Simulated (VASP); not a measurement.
# BaPtO3 (Pm-3m) in VASP: a series of runs, part 2 of 2

VASP 6.6.1. Earlier steps stand in the parts before.

### 3 Single point, PBEsol

Input file INCAR:

```
SYSTEM = BaPtO3
  ALGO = Normal
  EDIFF = 1E-6
  ENCUT = 600
  GGA = PS
  GGA_COMPAT = .FALSE.
  ISIF = 2
  ISMEAR = -1
  LASPH = .TRUE.
  LCHARG = .FALSE.
  LREAL = .FALSE.
  LWAVE = .FALSE.
  NBANDS = 27
  NELM = 120
  PREC = Accurate
  SIGMA = 0.1
```

Input file KPOINTS:

```
k-points
0
G
  6 6 6
  0 0 0
```

Input file POSCAR:

```
BaPtO3
1.0
    4.1381810000      0.0000000000      0.0000000000
    0.0000000000      4.1381810000      0.0000000000
    0.0000000000      0.0000000000      4.1381810000
Ba Pt O
1 1 3
Direct
    0.0000000000      0.0000000000      0.0000000000
    0.5000000000      0.5000000000      0.5000000000
    0.5000000000      0.5000000000      0.0000000000
    0.5000000000      0.0000000000      0.5000000000
    0.0000000000      0.5000000000      0.5000000000
```

Potentials or basis: VASP PAW PBE potentials, release 64 (Ba_sv, Pt, O).

Started as:

```console
> cat potpaw_PBE.64/Ba_sv/POTCAR potpaw_PBE.64/Pt/POTCAR potpaw_PBE.64/O/POTCAR > POTCAR
> mpirun -np 1 vasp_std > vasp.out
```

OUTCAR:

```text
SYSTEM = BaPtO3
   EDIFF = 1E-6
   ENCUT = 600
   GGA = PS
   ISIF = 2
   ISMEAR = -1
   LASPH = .TRUE.
   LREAL = .FALSE.
   NELM = 120
   PREC = Accurate

 ion  position               nearest neighbor table
   1  0.000  0.000  0.000-   3 2.93   4 2.93   5 2.93   4 2.93   5 2.93   3 2.93   5 2.93   5 2.93
                             3 2.93   4 2.93   4 2.93   3 2.93   2 3.58   2 3.58   2 3.58   2 3.58
   2  0.500  0.500  0.500-   3 2.07   4 2.07   5 2.07   3 2.07   4 2.07   5 2.07   1 3.58   1 3.58
                             1 3.58   1 3.58   1 3.58   1 3.58   1 3.58   1 3.58
   3  0.500  0.500  0.000-   2 2.07   2 2.07   1 2.93   1 2.93   1 2.93   1 2.93
   4  0.500  0.000  0.500-   2 2.07   2 2.07   1 2.93   1 2.93   1 2.93   1 2.93
   5  0.000  0.500  0.500-   2 2.07   2 2.07   1 2.93   1 2.93   1 2.93   1 2.93

  LATTYP: Found a simple cubic cell.
 ALAT       =     4.1381810000

  Lattice vectors:

 A1 = (   4.1381810000,   0.0000000000,   0.0000000000)
 A2 = (   0.0000000000,   4.1381810000,   0.0000000000)
 A3 = (   0.0000000000,   0.0000000000,   4.1381810000)

Analysis of symmetry for initial positions (statically):
=====================================================================
 Subroutine PRICEL returns:
 Original cell was already a primitive cell.

 Routine SETGRP: Setting up the symmetry group for a
 simple cubic supercell.

 Subroutine GETGRP returns: Found 48 space group operations
 (whereof 48 operations were pure point group operations)
 out of a pool of 48 trial point group operations.

The static configuration has the point symmetry O_h .

Analysis of symmetry for dynamics (positions and initial velocities):
=====================================================================
 Subroutine PRICEL returns:
 Original cell was already a primitive cell.

 Routine SETGRP: Setting up the symmetry group for a
 simple cubic supercell.

 Subroutine GETGRP returns: Found 48 space group operations
 (whereof 48 operations were pure point group operations)
 out of a pool of 48 trial point group operations.

The dynamic configuration has the point symmetry O_h .

 Subroutine INISYM returns: Found 48 space group operations
 (whereof 48 operations are pure point group operations),
 and found     1 'primitive' translations

----------------------------------------------------------------------------------------

                                     Primitive cell

  volume of cell :      70.8645

  direct lattice vectors                    reciprocal lattice vectors
     4.138181000  0.000000000  0.000000000     0.241652069  0.000000000  0.000000000
     0.000000000  4.138181000  0.000000000     0.000000000  0.241652069  0.000000000
     0.000000000  0.000000000  4.138181000     0.000000000  0.000000000  0.241652069

  length of vectors
     4.138181000  4.138181000  4.138181000     0.241652069  0.241652069  0.241652069

  position of ions in fractional coordinates (direct lattice)
     0.000000000  0.000000000  0.000000000
     0.500000000  0.500000000  0.500000000
     0.500000000  0.500000000  0.000000000
     0.500000000  0.000000000  0.500000000
     0.000000000  0.500000000  0.500000000

  ion indices of the primitive-cell ions
   primitive index   ion index
                 1           1
                 2           2
                 3           3
[... 29 lines left out ...]
 Following reciprocal coordinates:
            Coordinates               Weight
  0.000000  0.000000  0.000000      1.000000
  0.166667  0.000000  0.000000      6.000000
  0.333333  0.000000  0.000000      6.000000
  0.500000  0.000000  0.000000      3.000000
  0.166667  0.166667  0.000000     12.000000
  0.333333  0.166667  0.000000     24.000000
[... 12 lines left out ...]
  0.500000  0.500000  0.333333      6.000000
  0.500000  0.500000  0.500000      1.000000
   k-points           NKPTS =     20   k-points in BZ     NKDIM =     20   number of bands    NBANDS=     27
   number of dos      NEDOS =    301   number of ions     NIONS =      5
   total plane-waves  NPLWV =  46656
   dimension x,y,z NGX =    36 NGY =   36 NGZ =   36
   dimension x,y,z NGXF=    72 NGYF=   72 NGZF=   72
   ions per type =               1   1   3
   NGX,Y,Z   is equivalent  to a cutoff of  14.46, 14.46, 14.46 a.u.
   NGXF,Y,Z  is equivalent  to a cutoff of  28.93, 28.93, 28.93 a.u.
 SYSTEM =  BaPtO3
   PREC   = accura    normal or accurate (medium, high low for compatibility)
   ISTART =      0    job   : 0-new  1-cont  2-samecut
   ICHARG =      2    charge: 1-file 2-atom 10-const
   ISPIN  =      1    spin polarized calculation?
   LNONCOLLINEAR =      F non collinear calculations
   LSORBIT =      F    spin-orbit coupling
   LASPH  =      T    aspherical Exc in radial PAW
   ENCUT  =  600.0 eV  44.10 Ry    6.64 a.u.   8.26  8.26  8.26*2*pi/ulx,y,z
   NELM   =    120;   NELMIN=  2; NELMDL= -5     # of ELM steps
   EDIFF  = 0.1E-05   stopping-criterion for ELM
   LREAL  =      F    real-space projection
   EDIFFG = 0.1E-04   stopping-criterion for IOM
   NSW    =      0    number of steps for IOM
   IBRION =     -1    ionic relax: 0-MD 1-quasi-New 2-CG
   NFREE  =      0    steps in history (QN), initial steepest desc. (CG)
   ISIF   =      2    stress and relaxation
   ISYM   =      2    0-nonsym 1-usesym 2-fastsym
   POTIM  = 0.5000    time-step for ionic-motion
   TEBEG  =    0.0;   TEEND  =   0.0 temperature during run
   PSTRESS=    0.0 pullay stress
   NELECT =      38.0000    total number of electrons
   NUPDOWN=      -1.0000    fix difference up-down
   EMIN   =  10.00;   EMAX   =-10.00  energy-range for DOS
   EFERMI =   0.00;   METHOD = LEGACY
   ISMEAR =    -1;   SIGMA  =   0.10  broadening in eV -4-tet -1-fermi 0-gaus
   EFERMI_NEDOS =   21; number of points for ismear=-14 and -15
   IALGO  =     38    algorithm
   IMIX   =      4    mixing-type and parameters
     AMIX     =   0.40;   BMIX     =  1.00
     AMIX_MAG =   1.60;   BMIX_MAG =  1.00
  volume/ion in A,a.u.               =      14.17        95.64
  Fermi-wavevector in a.u.,A,eV,Ry     =   1.330025  2.513383 24.068259  1.768967
  Thomas-Fermi vector in A             =   2.459143
   LORBIT       =      0    0 simple, 1 ext, 2 COOP (PROOUT), +10 PAW based schemes
   GGA     = PS    functional components
   LHFCALC =     F    Hartree Fock is set to
   AEXX    =    0.0000 exact exchange contribution
   IVDW    =     0    specifies the selected vdW correction
   LEPSILON=     F    determine dielectric tensor
   LRPA    =     F    only Hartree local field effects (RPA)
 non-spin polarized calculation
  energy-cutoff  :      600.00
  volume of cell :       70.86
 maximum number of plane-waves:      2392
 NGX is ok and might be reduce to    36
   NGX = 17   NGY = 17   NGZ = 17

 number of electron      37.9999988 magnetization

 Free energy of the ion-electron system (eV)
  ---------------------------------------------------
  ext. energy  EPLUGINS =         0.00000000
  ---------------------------------------------------
  free energy    TOTEN  =       -31.69777937 eV

  energy without entropy =      -31.56199934  energy(sigma->0) =      -31.62988936

 E-fermi :   4.1251     XC(G=0): -11.2917

 val. band max:        4.1231423843   @ k =   0.5000   0.3333   0.3333
 cond. band min:       4.1673995062   @ k =   0.5000   0.5000   0.1667
 fundamental gap:      0.0442571219
 Fermi energy:         4.1251001703

 k-point     1 :       0.0000    0.0000    0.0000
  band No.  band energies     occupation
      1     -21.6257      2.00000
      2     -14.0027      2.00000
      3     -13.2321      2.00000
      4     -13.2321      2.00000
      5      -6.7774      2.00000
      6      -6.7774      2.00000
[... 589 lines left out ...]
     26      13.0013      0.00000
     27      14.5700      0.00000

------------------------ aborting loop because EDIFF is reached ----------------------------------------

  FORCE on cell =-STRESS in cart. coord.  units (eV):
  Direction    XX          YY          ZZ          XY          YZ          ZX
  --------------------------------------------------------------------------------------
  -------------------------------------------------------------------------------------
  Total       -3.0086681     -3.0086681     -3.0086681     -0.0000000     -0.0000000      0.0000000
  in kB      -68.0230988    -68.0230988    -68.0230988     -0.0000000     -0.0000000      0.0000000
  external PRESSURE =     -68.0230988 kB  Pullay stress =       0.0000000 kB

 VOLUME and BASIS-vectors are now :
 -----------------------------------------------------------------------------
  energy-cutoff  :      600.00
  volume of cell :       70.86
      direct lattice vectors                 reciprocal lattice vectors
     4.138181000  0.000000000  0.000000000     0.241652069  0.000000000  0.000000000
     0.000000000  4.138181000  0.000000000     0.000000000  0.241652069  0.000000000
     0.000000000  0.000000000  4.138181000     0.000000000  0.000000000  0.241652069

 POSITION                                       TOTAL-FORCE (eV/Angst)
 -----------------------------------------------------------------------------------
      0.00000      0.00000      0.00000         0.000000      0.000000      0.000000
      2.06909      2.06909      2.06909         0.000000      0.000000      0.000000
      2.06909      2.06909      0.00000         0.000000      0.000000      0.000000
      2.06909      0.00000      2.06909         0.000000      0.000000      0.000000
      0.00000      2.06909      2.06909         0.000000      0.000000      0.000000
 -----------------------------------------------------------------------------------
    total drift:                                0.000000      0.000000      0.000000

  FREE ENERGIE OF THE ION-ELECTRON SYSTEM (eV)
  ---------------------------------------------------
  free  energy   TOTEN  =       -31.6977793705 eV

  energy  without entropy=      -31.5619993417  energy(sigma->0) =      -31.62988936
```

Run time: 51 s. Hardware: 1 thread of Intel Xeon 8481C, shared host; peak memory 0.23 GiB.

Results:

```yaml
Free_energy: -31.6978 eV
Pressure: -6.8 GPa
Band_gap_on_the_k_mesh: zero (bands 19 and 20 overlap by 1.68 eV)
```

Caveat: the cell stands under tension; the PAW data sets were made with another functional, which shifts forces and pressure a little; spin-orbit coupling is left out, which moves the levels of the heavy elements.

The gap in the log of VASP goes by the Fermi energy; the results here count the filled bands.